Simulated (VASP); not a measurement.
# NaWO3 (Pm-3m) in VASP: further runs

The runs below take NaWO3 through single point, with PBEsol.

Everything below comes from runs of VASP 6.6.1. Logs are shortened: lines on timing, memory, paths and dates and some standing lists are left out, and cuts for length are marked.

## Step 1: The cell of the first run

The structure is cubic, space group Pm-3m (No. 221). The conventional cell has a = 3.875 Å, b = 3.875 Å, c = 3.875 Å, α = 90.00°, β = 90.00°, γ = 90.00°. Na (site symmetry m-3m) has 12 O at 2.74 Å and 8 W at 3.36 Å within 3.6 Å. Within 2.6 Å of W (site symmetry m-3m) lie 6 O at 1.94 Å. Within 2.6 Å of O (site symmetry 4/mmm) lie 2 W at 1.94 Å.

## Step 2: Single point, PBEsol

INCAR

```
SYSTEM = NaWO3
  PREC = Accurate
  ENCUT = 600
  EDIFF = 1E-6
  ISMEAR = 0
  SIGMA = 0.1
  LREAL = .False.
  LASPH = .True.
  NELM = 120
  ALGO = Normal
  ISIF = 2
  LWAVE = .False.
  LCHARG = .True.
  GGA = PS
  LELF = .True.
  LVHAR = .True.
  NBANDS = 28
  GGA_COMPAT = .False.
```

KPOINTS

```
regular mesh
0
Gamma
  10 10 10
  0 0 0
```

POSCAR

```
NaWO3
1.0
    3.8753826640      0.0000000000      0.0000000000
    0.0000000000      3.8753826640      0.0000000000
    0.0000000000      0.0000000000      3.8753826640
Na W O
1 1 3
Direct
    0.0000000000      0.0000000000      0.0000000000
    0.5000000000      0.5000000000      0.5000000000
    0.5000000000      0.5000000000      0.0000000000
    0.0000000000      0.5000000000      0.5000000000
    0.5000000000      0.0000000000      0.5000000000
```

Potentials or basis: VASP PAW PBE potentials, release 64 (Na_sv, W_sv, O).

Launch:

```sh
$ cat potpaw_PBE.64/Na_sv/POTCAR potpaw_PBE.64/W_sv/POTCAR potpaw_PBE.64/O/POTCAR > POTCAR
$ mpirun -np 1 vasp_std > vasp.out
```

OUTCAR:

```text
SYSTEM = NaWO3
   PREC = Accurate
   ENCUT = 600
   EDIFF = 1E-6
   ISMEAR = 0
   LREAL = .False.
   LASPH = .True.
   NELM = 120
   ISIF = 2
   GGA = PS

 ion  position               nearest neighbor table
   1  0.000  0.000  0.000-
   2  0.500  0.500  0.500-   3 1.94   4 1.94   5 1.94   3 1.94   5 1.94   4 1.94
   3  0.500  0.500  0.000-   2 1.94   2 1.94
   4  0.000  0.500  0.500-   2 1.94   2 1.94
   5  0.500  0.000  0.500-   2 1.94   2 1.94

  LATTYP: Found a simple cubic cell.
 ALAT       =     3.8753826640

  Lattice vectors:

 A1 = (   3.8753826640,   0.0000000000,   0.0000000000)
 A2 = (   0.0000000000,   3.8753826640,   0.0000000000)
 A3 = (   0.0000000000,   0.0000000000,   3.8753826640)

Analysis of symmetry for initial positions (statically):
=====================================================================
 Subroutine PRICEL returns:
 Original cell was already a primitive cell.

 Routine SETGRP: Setting up the symmetry group for a
 simple cubic supercell.

 Subroutine GETGRP returns: Found 48 space group operations
 (whereof 48 operations were pure point group operations)
 out of a pool of 48 trial point group operations.

The static configuration has the point symmetry O_h .

Analysis of symmetry for dynamics (positions and initial velocities):
=====================================================================
 Subroutine PRICEL returns:
 Original cell was already a primitive cell.

 Routine SETGRP: Setting up the symmetry group for a
 simple cubic supercell.

 Subroutine GETGRP returns: Found 48 space group operations
 (whereof 48 operations were pure point group operations)
 out of a pool of 48 trial point group operations.

The dynamic configuration has the point symmetry O_h .

 Subroutine INISYM returns: Found 48 space group operations
 (whereof 48 operations are pure point group operations),
 and found     1 'primitive' translations

----------------------------------------------------------------------------------------

                                     Primitive cell

  volume of cell :      58.2028

  direct lattice vectors                    reciprocal lattice vectors
     3.875382664  0.000000000  0.000000000     0.258039034  0.000000000  0.000000000
     0.000000000  3.875382664  0.000000000     0.000000000  0.258039034  0.000000000
     0.000000000  0.000000000  3.875382664     0.000000000  0.000000000  0.258039034

[... 90 lines left out ...]
   LREAL  =      F    real-space projection
   EDIFFG = 0.1E-04   stopping-criterion for IOM
   NSW    =      0    number of steps for IOM
   IBRION =     -1    ionic relax: 0-MD 1-quasi-New 2-CG
   NFREE  =      0    steps in history (QN), initial steepest desc. (CG)
   ISIF   =      2    stress and relaxation
   ISYM   =      2    0-nonsym 1-usesym 2-fastsym
   POTIM  = 0.5000    time-step for ionic-motion
   TEBEG  =    0.0;   TEEND  =   0.0 temperature during run
   PSTRESS=    0.0 pullay stress
   NELECT =      41.0000    total number of electrons
   NUPDOWN=      -1.0000    fix difference up-down
   EMIN   =  10.00;   EMAX   =-10.00  energy-range for DOS
   EFERMI =   0.00;   METHOD = LEGACY
   ISMEAR =     0;   SIGMA  =   0.10  broadening in eV -4-tet -1-fermi 0-gaus
   EFERMI_NEDOS =   21; number of points for ismear=-14 and -15
   IALGO  =     38    algorithm
   IMIX   =      4    mixing-type and parameters
     AMIX     =   0.40;   BMIX     =  1.00
     AMIX_MAG =   1.60;   BMIX_MAG =  1.00
  volume/ion in A,a.u.               =      11.64        78.55
  Fermi-wavevector in a.u.,A,eV,Ry     =   1.456649  2.752667 28.869192  2.121826
  Thomas-Fermi vector in A             =   2.573542
   LORBIT       =      0    0 simple, 1 ext, 2 COOP (PROOUT), +10 PAW based schemes
   GGA     = PS    functional components
   LHFCALC =     F    Hartree Fock is set to
   AEXX    =    0.0000 exact exchange contribution
   IVDW    =     0    specifies the selected vdW correction
   LEPSILON=     F    determine dielectric tensor
   LRPA    =     F    only Hartree local field effects (RPA)
 non-spin polarized calculation
 Gauss-broadening in eV      SIGMA  =   0.10
  energy-cutoff  :      600.00
  volume of cell :       58.20
 maximum number of plane-waves:      1960
 NGX is ok and might be reduce to    32
   NGX = 15   NGY = 15   NGZ = 15

 number of electron      40.9999990 magnetization

 Free energy of the ion-electron system (eV)
  ---------------------------------------------------
  ext. energy  EPLUGINS =         0.00000000
  ---------------------------------------------------
  free energy    TOTEN  =       -41.61813522 eV

  energy without entropy =      -41.60612914  energy(sigma->0) =      -41.61213218

 E-fermi :   6.0738     XC(G=0): -10.9923

 val. band max:        6.0535129564   @ k =   0.2000   0.1000   0.0000
 cond. band min:       6.0761935109   @ k =   0.3000   0.2000   0.1000
 fundamental gap:      0.0226805545
 Fermi energy:         6.0737819173

 k-point     1 :       0.0000    0.0000    0.0000
  band No.  band energies     occupation
      1     -69.9982      2.00000
      2     -46.2229      2.00000
      3     -34.2752      2.00000
      4     -34.2752      2.00000
      5     -34.2752      2.00000
      6     -18.2734      2.00000
[... 733 lines left out ...]
     27      13.7952      0.00000
     28      15.6234      0.00000

 [... further k-points ...]

------------------------ aborting loop because EDIFF is reached ----------------------------------------

  FORCE on cell =-STRESS in cart. coord.  units (eV):
  Direction    XX          YY          ZZ          XY          YZ          ZX
  --------------------------------------------------------------------------------------
  -------------------------------------------------------------------------------------
  Total       -1.4405847     -1.4405847     -1.4405847     -0.0000000     -0.0000000      0.0000000
  in kB      -39.6556973    -39.6556973    -39.6556973     -0.0000000     -0.0000000      0.0000000
  external PRESSURE =     -39.6556973 kB  Pullay stress =       0.0000000 kB

 VOLUME and BASIS-vectors are now :
 -----------------------------------------------------------------------------
  energy-cutoff  :      600.00
  volume of cell :       58.20
      direct lattice vectors                 reciprocal lattice vectors
     3.875382664  0.000000000  0.000000000     0.258039034  0.000000000  0.000000000
     0.000000000  3.875382664  0.000000000     0.000000000  0.258039034  0.000000000
     0.000000000  0.000000000  3.875382664     0.000000000  0.000000000  0.258039034

 POSITION                                       TOTAL-FORCE (eV/Angst)
 -----------------------------------------------------------------------------------
      0.00000      0.00000      0.00000         0.000000      0.000000      0.000000
      1.93769      1.93769      1.93769         0.000000      0.000000      0.000000
      1.93769      1.93769      0.00000         0.000000      0.000000      0.000000
      0.00000      1.93769      1.93769         0.000000      0.000000      0.000000
      1.93769      0.00000      1.93769         0.000000      0.000000      0.000000
 -----------------------------------------------------------------------------------
    total drift:                                0.000000     -0.000000     -0.000000

  FREE ENERGIE OF THE ION-ELECTRON SYSTEM (eV)
  ---------------------------------------------------
  free  energy   TOTEN  =       -41.6181352205 eV

  energy  without entropy=      -41.6061291380  energy(sigma->0) =      -41.61213218
```

OSZICAR:

```text
N       E                     dE             d eps       ncg     rms          rms(c)
DAV:   1     0.487366543301E+03    0.48737E+03   -0.25210E+04  3136   0.170E+03
DAV:   2    -0.152834075168E+02   -0.50265E+03   -0.48870E+03  3508   0.512E+02
DAV:   3    -0.476019387085E+02   -0.32319E+02   -0.32012E+02  3956   0.132E+02
DAV:   4    -0.483376728285E+02   -0.73573E+00   -0.73348E+00  4492   0.199E+01
DAV:   5    -0.483515394656E+02   -0.13867E-01   -0.13862E-01  3868   0.228E+00    0.434E+01
DAV:   6    -0.418784020195E+02    0.64731E+01   -0.28401E+01  3376   0.390E+01    0.129E+01
DAV:   7    -0.416956959375E+02    0.18271E+00   -0.18677E+00  3564   0.935E+00    0.110E+01
DAV:   8    -0.416375898790E+02    0.58106E-01   -0.31256E-01  3532   0.493E+00    0.412E+00
DAV:   9    -0.416207388191E+02    0.16851E-01   -0.26809E-02  3488   0.143E+00    0.111E+00
DAV:  10    -0.416181971979E+02    0.25416E-02   -0.15985E-02  3760   0.971E-01    0.243E-01
DAV:  11    -0.416181202339E+02    0.76964E-04   -0.14489E-03  4016   0.263E-01    0.701E-02
DAV:  12    -0.416181386151E+02   -0.18381E-04   -0.58163E-05  3544   0.573E-02    0.610E-02
DAV:  13    -0.416181353195E+02    0.32957E-05   -0.63494E-06  3904   0.232E-02    0.139E-02
DAV:  14    -0.416181352205E+02    0.98946E-07   -0.94226E-07  2332   0.867E-03
   1 F= -.41618135E+02 E0= -.41612132E+02  d E =-.120061E-01
```

stdout:

```text
POSCAR found type information on POSCAR NaW O
 POSCAR found :  3 types and       5 ions
 scaLAPACK will be used
 -----------------------------------------------------------------------------
|                                                                             |
|                                                                             |
|     You enforced a specific xc type in the INCAR file but a different       |
|     I HOPE YOU KNOW WHAT YOU ARE DOING!                                     |
|                                                                             |
 -----------------------------------------------------------------------------

 LDA part: xc-table for (Slater+PW92), standard interpolation
 POSCAR, INCAR and KPOINTS ok, starting setup
 FFT: planning ... GRIDC
 FFT: planning ... GRID_SOFT
 FFT: planning ... GRID
 WAVECAR not read
 entering main loop
```

It took 65 s on 1 thread of Intel Xeon Platinum 8259CL at 2.50GHz (Skylake/Cascade Lake), shared host; peak memory 0.24 GiB.

The run converged, but its numbers aren't listed here, since they failed a check.

Caveat: the cutoff lies under the usual one of these potentials, which adds a basis-set error; the PAW data sets were made with another functional, which shifts forces and pressure a little; spin-orbit coupling is left out, which moves the levels of the heavy elements; an odd number of electrons without spin polarisation forces a metal; a magnetic or distorted state may lie lower.

(Part 1 of 2 ends here.)
